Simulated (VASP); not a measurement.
# YTe in VASP: notebook, part 3 of 3

VASP 6.6.1. The steps go on from the part before.

### Step 7. Single point, PBEsol (strain -0.040 along x and y, +0.000 along z)

Contents of INCAR:

```
SYSTEM = YTe
PREC = Accurate
ENCUT = 520
EDIFF = 1E-6
ISMEAR = 0
SIGMA = 0.15
LREAL = .FALSE.
LASPH = .TRUE.
NELM = 100
ALGO = Normal
ISIF = 2
LWAVE = .FALSE.
LCHARG = .TRUE.
GGA = PS
LELF = .TRUE.
LVHAR = .TRUE.
NBANDS = 16
```

Contents of KPOINTS:

```
Automatic mesh
0
G
  14 14 14
  0 0 0
```

Contents of POSCAR:

```
YTe
1.0
    0.0000000000      2.9256000000      3.0475000000
    2.9256000000      0.0000000000      3.0475000000
    2.9256000000      2.9256000000      0.0000000000
Y Te
1 1
Direct
    0.0000000000      0.0000000000      0.0000000000
    0.5000000000      0.5000000000      0.5000000000
```

Potentials or basis: VASP PAW PBE potentials, release 64 (Y_sv, Te).

Command:

```sh
cat potpaw_PBE.64/Y_sv/POTCAR potpaw_PBE.64/Te/POTCAR > POTCAR
mpirun -np 1 vasp_std > vasp.out
```

OUTCAR:

```text
SYSTEM = YTe
   PREC = Accurate
   ENCUT = 520
   EDIFF = 1E-6
   ISMEAR = 0
   LREAL = .FALSE.
   LASPH = .TRUE.
   NELM = 100
   ISIF = 2
   GGA = PS

 ion  position               nearest neighbor table
   1  0.000  0.000  0.000-   2 2.93   2 2.93   2 2.93   2 2.93   2 3.05   2 3.05
   2  0.500  0.500  0.500-   1 2.93   1 2.93   1 2.93   1 2.93   1 3.05   1 3.05

  LATTYP: Found a body centered tetragonal cell.
 ALAT       =     4.1374231981
 C/A-ratio  =     1.4731391275

  Lattice vectors:

 A1 = (  -2.9256000000,   0.0000000000,   3.0475000000)
 A2 = (   2.9256000000,   0.0000000000,   3.0475000000)
 A3 = (   0.0000000000,   2.9256000000,  -3.0475000000)

Analysis of symmetry for initial positions (statically):
=====================================================================
 Subroutine PRICEL returns:
 Original cell was already a primitive cell.

 Routine SETGRP: Setting up the symmetry group for a
 body centered tetragonal supercell.

 Subroutine GETGRP returns: Found 16 space group operations
 (whereof 16 operations were pure point group operations)
 out of a pool of 16 trial point group operations.

The static configuration has the point symmetry D_4h.

Analysis of symmetry for dynamics (positions and initial velocities):
=====================================================================
 Subroutine PRICEL returns:
 Original cell was already a primitive cell.

 Routine SETGRP: Setting up the symmetry group for a
 body centered tetragonal supercell.

 Subroutine GETGRP returns: Found 16 space group operations
 (whereof 16 operations were pure point group operations)
 out of a pool of 16 trial point group operations.

The dynamic configuration has the point symmetry D_4h.

 Subroutine INISYM returns: Found 16 space group operations
 (whereof 16 operations are pure point group operations),
 and found     1 'primitive' translations

----------------------------------------------------------------------------------------

                                     Primitive cell

[... 106 lines left out ...]
   EFERMI_NEDOS =   21; number of points for ismear=-14 and -15
   IALGO  =     38    algorithm
   IMIX   =      4    mixing-type and parameters
     AMIX     =   0.40;   BMIX     =  1.00
     AMIX_MAG =   1.60;   BMIX_MAG =  1.00
  volume/ion in A,a.u.               =      26.08       176.02
  Fermi-wavevector in a.u.,A,eV,Ry     =   1.126566  2.128901 17.267844  1.269151
  Thomas-Fermi vector in A             =   2.263248
   LORBIT       =      0    0 simple, 1 ext, 2 COOP (PROOUT), +10 PAW based schemes
   GGA     = PS    functional components
   LHFCALC =     F    Hartree Fock is set to
   AEXX    =    0.0000 exact exchange contribution
   IVDW    =     0    specifies the selected vdW correction
   LEPSILON=     F    determine dielectric tensor
   LRPA    =     F    only Hartree local field effects (RPA)
 non-spin polarized calculation
 Gauss-broadening in eV      SIGMA  =   0.15
  energy-cutoff  :      520.00
  volume of cell :       52.17
 maximum number of plane-waves:      1431
   NGX = 15   NGY = 15   NGZ = 15

 number of electron      16.9999999 magnetization

 Free energy of the ion-electron system (eV)
  ---------------------------------------------------
  ext. energy  EPLUGINS =         0.00000000
  ---------------------------------------------------
  free energy    TOTEN  =       -12.98468802 eV

  energy without entropy =      -12.97180871  energy(sigma->0) =      -12.97824836

 E-fermi :   7.5850     XC(G=0): -10.3982

 val. band max:        7.5823993694   @ k =  -0.3571   0.3571   0.0714
 cond. band min:       7.5909337911   @ k =   0.5000   0.2143   0.0000
 fundamental gap:      0.0085344216
 Fermi energy:         7.5850427899

 k-point     1 :       0.0000    0.0000    0.0000
  band No.  band energies     occupation
      1     -35.8226      2.00000
      2     -15.8796      2.00000
      3     -15.8796      2.00000
      4     -15.8637      2.00000
      5      -5.9666      2.00000
      6       5.4486      2.00000
[... 433 lines left out ...]
      3     -15.8956      2.00000
      4     -15.8886      2.00000
      5      -5.3596      2.00000
      6       2.6178      2.00000
[... 8 lines left out ...]
     15      13.9461      0.00000
     16      14.8317      0.00000

 [... further k-points ...]
[... 5 lines left out ...]
  --------------------------------------------------------------------------------------
  -------------------------------------------------------------------------------------
  Total        3.0611731      3.0611731      0.2264763      0.0000000     -0.0000000     -0.0000000
  in kB       94.0145046     94.0145046      6.9555210      0.0000000     -0.0000000     -0.0000000
  external PRESSURE =      64.9948434 kB  Pullay stress =       0.0000000 kB

 VOLUME and BASIS-vectors are now :
 -----------------------------------------------------------------------------
  energy-cutoff  :      520.00
  volume of cell :       52.17
      direct lattice vectors                 reciprocal lattice vectors
     0.000000000  2.925600000  3.047500000    -0.170905113  0.170905113  0.164068909
     2.925600000  0.000000000  3.047500000     0.170905113 -0.170905113  0.164068909
     2.925600000  2.925600000  0.000000000     0.170905113  0.170905113 -0.164068909

 POSITION                                       TOTAL-FORCE (eV/Angst)
 -----------------------------------------------------------------------------------
      0.00000      0.00000      0.00000         0.000000      0.000000     -0.000000
      2.92560      2.92560      3.04750         0.000000      0.000000      0.000000
 -----------------------------------------------------------------------------------
    total drift:                                0.000000     -0.000000     -0.000000

  FREE ENERGIE OF THE ION-ELECTRON SYSTEM (eV)
  ---------------------------------------------------
  free  energy   TOTEN  =       -12.9846880208 eV

  energy  without entropy=      -12.9718087090  energy(sigma->0) =      -12.97824836
```

OSZICAR:

```text
N       E                     dE             d eps       ncg     rms          rms(c)
DAV:   1     0.558229185372E+02    0.55823E+02   -0.76465E+03  7808   0.950E+02
DAV:   2    -0.104163075951E+02   -0.66239E+02   -0.62867E+02 10464   0.194E+02
DAV:   3    -0.133476800077E+02   -0.29314E+01   -0.29087E+01 10904   0.312E+01
DAV:   4    -0.134337994885E+02   -0.86119E-01   -0.86091E-01 10552   0.533E+00
DAV:   5    -0.134352545737E+02   -0.14551E-02   -0.14550E-02 10608   0.603E-01    0.275E+01
DAV:   6    -0.130423049510E+02    0.39295E+00   -0.50878E-01  9304   0.418E+00    0.188E+01
DAV:   7    -0.130069501487E+02    0.35355E-01   -0.44271E-01 10832   0.386E+00    0.249E+00
DAV:   8    -0.129850160046E+02    0.21934E-01   -0.12047E-01  8592   0.217E+00    0.325E-01
DAV:   9    -0.129848463300E+02    0.16967E-03   -0.59768E-03  9416   0.529E-01    0.240E-01
DAV:  10    -0.129846911963E+02    0.15513E-03   -0.52831E-04  9672   0.136E-01    0.173E-01
DAV:  11    -0.129846875588E+02    0.36375E-05   -0.59830E-05  8640   0.634E-02    0.438E-02
DAV:  12    -0.129846880208E+02   -0.46205E-06   -0.49340E-06 10512   0.139E-02
   1 F= -.12984688E+02 E0= -.12978248E+02  d E =-.128793E-01
```

stdout:

```text
POSCAR found type information on POSCAR Y Te
 POSCAR found :  2 types and       2 ions
 scaLAPACK will be used
 -----------------------------------------------------------------------------
|                                                                             |
|                                                                             |
|     You enforced a specific xc type in the INCAR file but a different       |
|     I HOPE YOU KNOW WHAT YOU ARE DOING!                                     |
|                                                                             |
 -----------------------------------------------------------------------------

 LDA part: xc-table for (Slater+PW92), standard interpolation
 POSCAR, INCAR and KPOINTS ok, starting setup
 FFT: planning ... GRIDC
 FFT: planning ... GRID_SOFT
 FFT: planning ... GRID
 WAVECAR not read
 entering main loop
```

Run time: 2.1 min. Hardware: 1 thread of Intel Xeon 8259CL, shared host; peak memory 0.37 GiB.

Results:

```yaml
Free_energy: -12.9847 eV
Pressure: 6.5 GPa
Band_gap_on_the_k_mesh: zero (an odd number of electrons rules out a gap without spin polarisation)
```

Levels at points of the mesh, in eV from the Fermi level:
```tsv
k point	band 6	band 7	band 8	band 9	band 10	band 11	band 12	band 13
(0.00, 0.00, 0.00)	-2.14	-2.02	-2.02	-0.56	-0.22	-0.22	0.21	0.48
(0.50, 0.00, 0.00)	-6.66	-4.34	-4.32	1.68	1.90	2.01	2.18	4.65
(0.50, 0.50, 0.00)	-5.38	-3.14	-3.14	-2.18	1.35	1.93	2.86	2.86
(0.50, 0.00, 0.50)	-5.17	-3.36	-3.35	-2.17	1.39	1.90	2.70	2.95
```

Caveat: the cell differs from its parent crystal (strain -0.040 along x and y, +0.000 along z); the stress differs along the axes, from 1 to 9 GPa; the PAW data sets were made with another functional, which shifts forces and pressure a little; spin-orbit coupling is left out, which moves the levels of the heavy elements; an odd number of electrons without spin polarisation forces a metal; a magnetic or distorted state may lie lower.

### Step 8. Overview

| cell | gap on the mesh (eV) | pressure (GPa) |
| --- | --- | --- |
| a = 3.965 Å, angles 60.0°, 2 atoms | none | 28.1 |
| a = 4.137 Å, angles 60.0°, 2 atoms | none | 10.3 |
| a = 4.482 Å, angles 60.0°, 2 atoms | none | -6.5 |
| a = 4.052, b = 4.052, c = 3.965 Å, angles 60.7, 60.7, 58.6°, 2 atoms | none | 21.8 |
| a = 4.655 Å, angles 60.0°, 2 atoms | none | -9.6 |
| a = 4.224, b = 4.224, c = 4.137 Å, angles 60.7, 60.7, 58.6°, 2 atoms | none | 6.5 |

Alike in all rows: task single point; level PBEsol; potentials or basis VASP PAW PBE potentials, release 64 (Y_sv, Te); no spin polarisation; k mesh 14 × 14 × 14; cutoff (eV) 520; smearing gaussian 0.15 eV.

Caveats: the PAW data sets were made with another functional, which shifts forces and pressure a little; spin-orbit coupling is left out, which moves the levels of the heavy elements; an odd number of electrons without spin polarisation forces a metal; a magnetic or distorted state may lie lower; the cell stands under pressure (at least some runs); the cell stands under tension (at least some runs); the stress differs along the axes, from 12 to 27 GPa (at least some runs).

Total energies depend on the potentials used, so only differences within one code and one set of settings carry meaning.

The gap in the log of VASP goes by the Fermi energy; the results here count the filled bands.